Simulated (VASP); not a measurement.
# RbGdSe2 (R-3m) in VASP: single point with LDA+U

Aim: the single point of RbGdSe2 with LDA+U.

Everything below comes from runs of VASP 6.6.1. Logs are shortened: lines on timing, memory, paths and dates and some standing lists are left out, and cuts for length are marked.

### 1 The cell of the first run

The structure is trigonal, space group R-3m (No. 166). Conventional cell: a = 4.247 Å, b = 4.247 Å, c = 23.689 Å, α = 90.00°, β = 90.00°, γ = 120.00°. Within 4.7 Å of Rb (site symmetry -3m) lie 6 Se at 3.41 Å and 6 Rb at 4.25 Å and 6 Gd at 4.65 Å. Within 3.8 Å of Gd (site symmetry -3m) lie 6 Se at 2.91 Å. Se (site symmetry 3m) has 3 Gd at 2.91 Å and 3 Rb at 3.41 Å within 3.8 Å.

### 2 Single point, LDA+U, collinear spin, ferromagnetic start

Input file INCAR:

```
ALGO     = Normal         # electronic algorithm
EDIFF    = 1E-6           # SCF threshold, eV
ENCUT    = 520            # plane-wave cutoff, eV
GGA      = CA             # functional
ISIF     = 2              # what is computed and relaxed
ISMEAR   = -1             # smearing method
ISPIN    = 2              # spin polarisation
KPAR     = 4            
LASPH    = T              # aspherical terms in the spheres
LCHARG   = F              # write CHGCAR
LDAU     = T              # DFT+U
LDAUJ    = 0 0 0        
LDAUL    = -1 3 -1        # shell
LDAUPRINT= 1            
LDAUTYPE = 2            
LDAUU    = 0 6 0          # U, eV
LMAXMIX  = 6              # l up to which the mixer works
LORBIT   = 11             # projections on sites
LREAL    = F              # projectors in reciprocal space
LWAVE    = F              # write WAVECAR
MAGMOM   = 0 0 7.71 7.71 -0.04 -0.04 -0.04 -0.04 # initial moments
NBANDS   = 53             # bands
NELM     = 150            # most SCF steps
PREC     = Accurate       # precision mode
SIGMA    = 0.05           # smearing width, eV
```

Input file KPOINTS:

```
k-points
0
Gamma
  6 4 6
```

Input file POSCAR:

```
RbGdSe2
1.0
   -4.2473000000      0.0000000000      0.0000000000
    0.0000000000      7.3565393940      0.0000000000
    2.1236500000     -1.2260898990     -7.8963333330
Rb Gd Se
2 2 4
Direct
    0.0000000000      0.0000000000      0.0000000000
    0.5000000000      0.5000000000      0.0000000000
    0.2500000000      0.7500000000      0.5000000000
    0.7500000000      0.2500000000      0.5000000000
    0.6502900000      0.8834300000      0.3005800000
    0.1502900000      0.3834300000      0.3005800000
    0.8497100000      0.6165700000      0.6994200000
    0.3497100000      0.1165700000      0.6994200000
```

Potentials or basis: VASP PAW PBE potentials, release 64 (Rb_sv, Gd, Se).

The run is started by

```bash
$ cat potpaw_PBE.64/Rb_sv/POTCAR potpaw_PBE.64/Gd/POTCAR potpaw_PBE.64/Se/POTCAR > POTCAR
$ mpirun -np 4 vasp_std > vasp.out
```

OUTCAR:

```text
EDIFF = 1E-6
   ENCUT = 520
   GGA = CA
   ISIF = 2
   ISMEAR = -1
   ISPIN = 2
   LASPH = T
   LORBIT = 11
   LREAL = F
   NELM = 150
   PREC = Accurate

 ion  position               nearest neighbor table
   1  0.000  0.000  0.000-   6 3.41   7 3.41   5 3.41   8 3.41   8 3.41   5 3.41   2 4.25   2 4.25
                             2 4.25   2 4.25   3 4.65   4 4.65   3 4.65   4 4.65   3 4.65   4 4.65
   2  0.500  0.500  0.000-   5 3.41   8 3.41   6 3.41   7 3.41   6 3.41   7 3.41   1 4.25   1 4.25
                             1 4.25   1 4.25   4 4.65   3 4.65   3 4.65   4 4.65   4 4.65   3 4.65
   3  0.250  0.750  0.500-   6 2.91   8 2.91   7 2.91   7 2.91   5 2.91   5 2.91   1 4.65   2 4.65
                             1 4.65   2 4.65   1 4.65   2 4.65
   4  0.750  0.250  0.500-   5 2.91   7 2.91   6 2.91   8 2.91   8 2.91   6 2.91   2 4.65   1 4.65
                             1 4.65   2 4.65   2 4.65   1 4.65
   5  0.650  0.883  0.301-   4 2.91   3 2.91   3 2.91   2 3.41   1 3.41   1 3.41
   6  0.150  0.383  0.301-   3 2.91   4 2.91   4 2.91   1 3.41   2 3.41   2 3.41
   7  0.850  0.617  0.699-   4 2.91   3 2.91   3 2.91   1 3.41   2 3.41   2 3.41
   8  0.350  0.117  0.699-   3 2.91   4 2.91   4 2.91   2 3.41   1 3.41   1 3.41

  LATTYP: Found a base centered monoclinic cell.
 ALAT       =    15.9819118439
 B/A-ratio  =     0.2657566905
 C/A-ratio  =     0.4603040904
 COS(beta)  =    -0.1534346968

  Lattice vectors:

 A1 = (   2.1236500000,  -1.2260898990,  -7.8963333330)
 A2 = (  -2.1236500000,  -1.2260898990,  -7.8963333330)
 A3 = (   0.0000000000,   7.3565393940,   0.0000000000)

Analysis of symmetry for initial positions (statically):
=====================================================================
 Subroutine PRICEL returns following result:

  LATTYP: Found a trigonal (rhomboedric) cell.
 ALAT       =     8.2683290856
 COS(alpha) =     0.8680648934
[... 12 lines left out ...]
 Subroutine GETGRP returns: Found  4 space group operations
 (whereof  4 operations were pure point group operations)
 out of a pool of  4 trial point group operations.

The static configuration has the point symmetry C_2h.

Analysis of symmetry for dynamics (positions and initial velocities):
=====================================================================
 Subroutine PRICEL returns following result:

  LATTYP: Found a trigonal (rhomboedric) cell.
 ALAT       =     8.2683290856
 COS(alpha) =     0.8680648934
[... 12 lines left out ...]
 Subroutine GETGRP returns: Found  4 space group operations
 (whereof  4 operations were pure point group operations)
 out of a pool of  4 trial point group operations.

[... 253 lines left out ...]

 Free energy of the ion-electron system (eV)
  ---------------------------------------------------
  ext. energy  EPLUGINS =         0.00000000
  ---------------------------------------------------
  free energy    TOTEN  =       -55.49490930 eV

  energy without entropy =      -55.49490929  energy(sigma->0) =      -55.49490930

 E-fermi :   2.0378     XC(G=0):  -9.1704

 val. band max:        1.2626895458   @ k =   0.0000   0.0000   0.0000
 cond. band min:       2.8019367017   @ k =   0.0000   0.0000   0.5000
 fundamental gap:      1.5392471558
 Fermi energy:         2.0377796088

 spin component 1

 k-point     1 :       0.0000    0.0000    0.0000
  band No.  band energies     occupation
      1     -43.0770      1.00000
      2     -43.0719      1.00000
      3     -24.7373      1.00000
      4     -24.7068      1.00000
      5     -20.6724      1.00000
      6     -20.6328      1.00000
[... 2585 lines left out ...]
     50       5.6002      0.00000
     51       5.7744      0.00000

 [... further k-points ...]

 [bands above 51 left out]

------------------------ aborting loop because EDIFF is reached ----------------------------------------

  FORCE on cell =-STRESS in cart. coord.  units (eV):
  Direction    XX          YY          ZZ          XY          YZ          ZX
  --------------------------------------------------------------------------------------
  -------------------------------------------------------------------------------------
  Total       -3.4722899     -3.5020484     -3.5680432      0.0000000      0.0010060      0.0000000
  in kB      -22.5483408    -22.7415861    -23.1701430      0.0000000      0.0065330      0.0000000
  external PRESSURE =     -22.8200233 kB  Pullay stress =       0.0000000 kB

 VOLUME and BASIS-vectors are now :
 -----------------------------------------------------------------------------
  energy-cutoff  :      520.00
  volume of cell :      246.72
      direct lattice vectors                 reciprocal lattice vectors
    -4.247300000  0.000000000  0.000000000    -0.235443694  0.000000000 -0.063320529
     0.000000000  7.356539394  0.000000000     0.000000000  0.135933480 -0.021106843
     2.123650000 -1.226089899 -7.896333333     0.000000000  0.000000000 -0.126641057

 POSITION                                       TOTAL-FORCE (eV/Angst)
 -----------------------------------------------------------------------------------
      0.00000      0.00000      0.00000        -0.000000     -0.000000      0.000000
     -2.12365      3.67827      0.00000         0.000000     -0.000000     -0.000000
      0.00000      4.90436     -3.94817         0.000000      0.000000      0.000000
     -2.12365      1.22609     -3.94817        -0.000000     -0.000000      0.000000
     -2.12365      6.13045     -2.37348        -0.000000      0.000307     -0.156417
      0.00000      2.45218     -2.37348        -0.000000      0.000307     -0.156417
     -2.12365      3.67827     -5.52285         0.000000     -0.000307      0.156417
      0.00000      0.00000     -5.52285         0.000000     -0.000307      0.156417
 -----------------------------------------------------------------------------------
    total drift:                                0.000000      0.000000      0.000000

  FREE ENERGIE OF THE ION-ELECTRON SYSTEM (eV)
  ---------------------------------------------------
  free  energy   TOTEN  =       -55.4949093050 eV

  energy  without entropy=      -55.4949092932  energy(sigma->0) =      -55.49490930

 total charge

# of ion       s       p       d       f       tot
--------------------------------------------------
    1        1.940   5.351   0.035   0.000   7.327
    2        1.940   5.351   0.035   0.000   7.327
    3        2.027   5.596   0.479   6.970  15.072
    4        2.027   5.596   0.479   6.970  15.072
    5        1.444   2.442   0.009   0.000   3.895
    6        1.444   2.442   0.009   0.000   3.895
    7        1.444   2.442   0.009   0.000   3.895
    8        1.444   2.442   0.009   0.000   3.895
--------------------------------------------------
tot         13.708  31.662   1.065  13.939  60.374

 magnetization (x)

# of ion       s       p       d       f       tot
--------------------------------------------------
    1       -0.000  -0.001  -0.000   0.000  -0.002
    2       -0.000  -0.001  -0.000   0.000  -0.002
    3       -0.001  -0.063   0.054   6.897   6.886
    4       -0.001  -0.063   0.054   6.897   6.886
    5       -0.002  -0.029   0.001   0.000  -0.030
    6       -0.002  -0.029   0.001   0.000  -0.030
    7       -0.002  -0.029   0.001   0.000  -0.030
    8       -0.002  -0.029   0.001   0.000  -0.030
--------------------------------------------------
tot         -0.011  -0.245   0.110  13.794  13.648
```

stdout:

```text
POSCAR found type information on POSCAR RbGdSe
 POSCAR found :  3 types and       8 ions
 scaLAPACK will be used
 -----------------------------------------------------------------------------
|                                                                             |
|                                                                             |
|     You enforced a specific xc type in the INCAR file but a different       |
|     I HOPE YOU KNOW WHAT YOU ARE DOING!                                     |
|                                                                             |
 -----------------------------------------------------------------------------

 LDA part: xc-table for (Slater(with rela. corr.)+CA(PZ))
 , standard interpolation
 POSCAR, INCAR and KPOINTS ok, starting setup
 FFT: planning ... GRIDC
 FFT: planning ... GRID_SOFT
 FFT: planning ... GRID
 WAVECAR not read
 entering main loop
```

Wall time 6.9 min (4 MPI ranks of Intel Xeon 6975P-C (Granite Rapids), shared host); peak memory 0.94 GiB.

Results:

```yaml
Free_energy: -55.4949 eV
Pressure: -2.3 GPa
Largest_force: 0.156 eV/Å
Band_gap_on_the_k_mesh: 1.54 eV
Net_moment: 14.00 μB per cell
Site_moments: Rb -0.00; Gd +6.89; Se -0.03 μB
Valence_electrons_inside_the_program's_atomic_spheres: Rb 7.33; Gd 15.07; Se 3.90
```

Forces on the atoms (eV/Å):
```
Rb   0.000  0.000  0.000
Rb   0.000  0.000  0.000
Gd   0.000  0.000  0.000
Gd   0.000  0.000  0.000
Se   0.000  0.000 -0.156
Se   0.000  0.000 -0.156
Se   0.000  0.000  0.156
Se   0.000  0.000  0.156
```

Eigenvalues of the final occupation matrices:
| site | spin | trace | eigenvalues |
| --- | --- | --- | --- |
| site 3 f | 1 | 6.94 | 0.99 0.99 0.99 0.99 0.99 0.99 0.99 |
| site 3 f | 2 | 0.04 | 0.00 0.00 0.00 0.00 0.01 0.01 0.01 |
| site 4 f | 1 | 6.94 | 0.99 0.99 0.99 0.99 0.99 0.99 0.99 |
| site 4 f | 2 | 0.04 | 0.00 0.00 0.00 0.00 0.01 0.01 0.01 |

Caveat: the PAW data sets were made with another functional, which shifts forces and pressure a little; spin-orbit coupling is left out, which moves the levels of the heavy elements. The state reached can hang on the start; a lower one may exist.
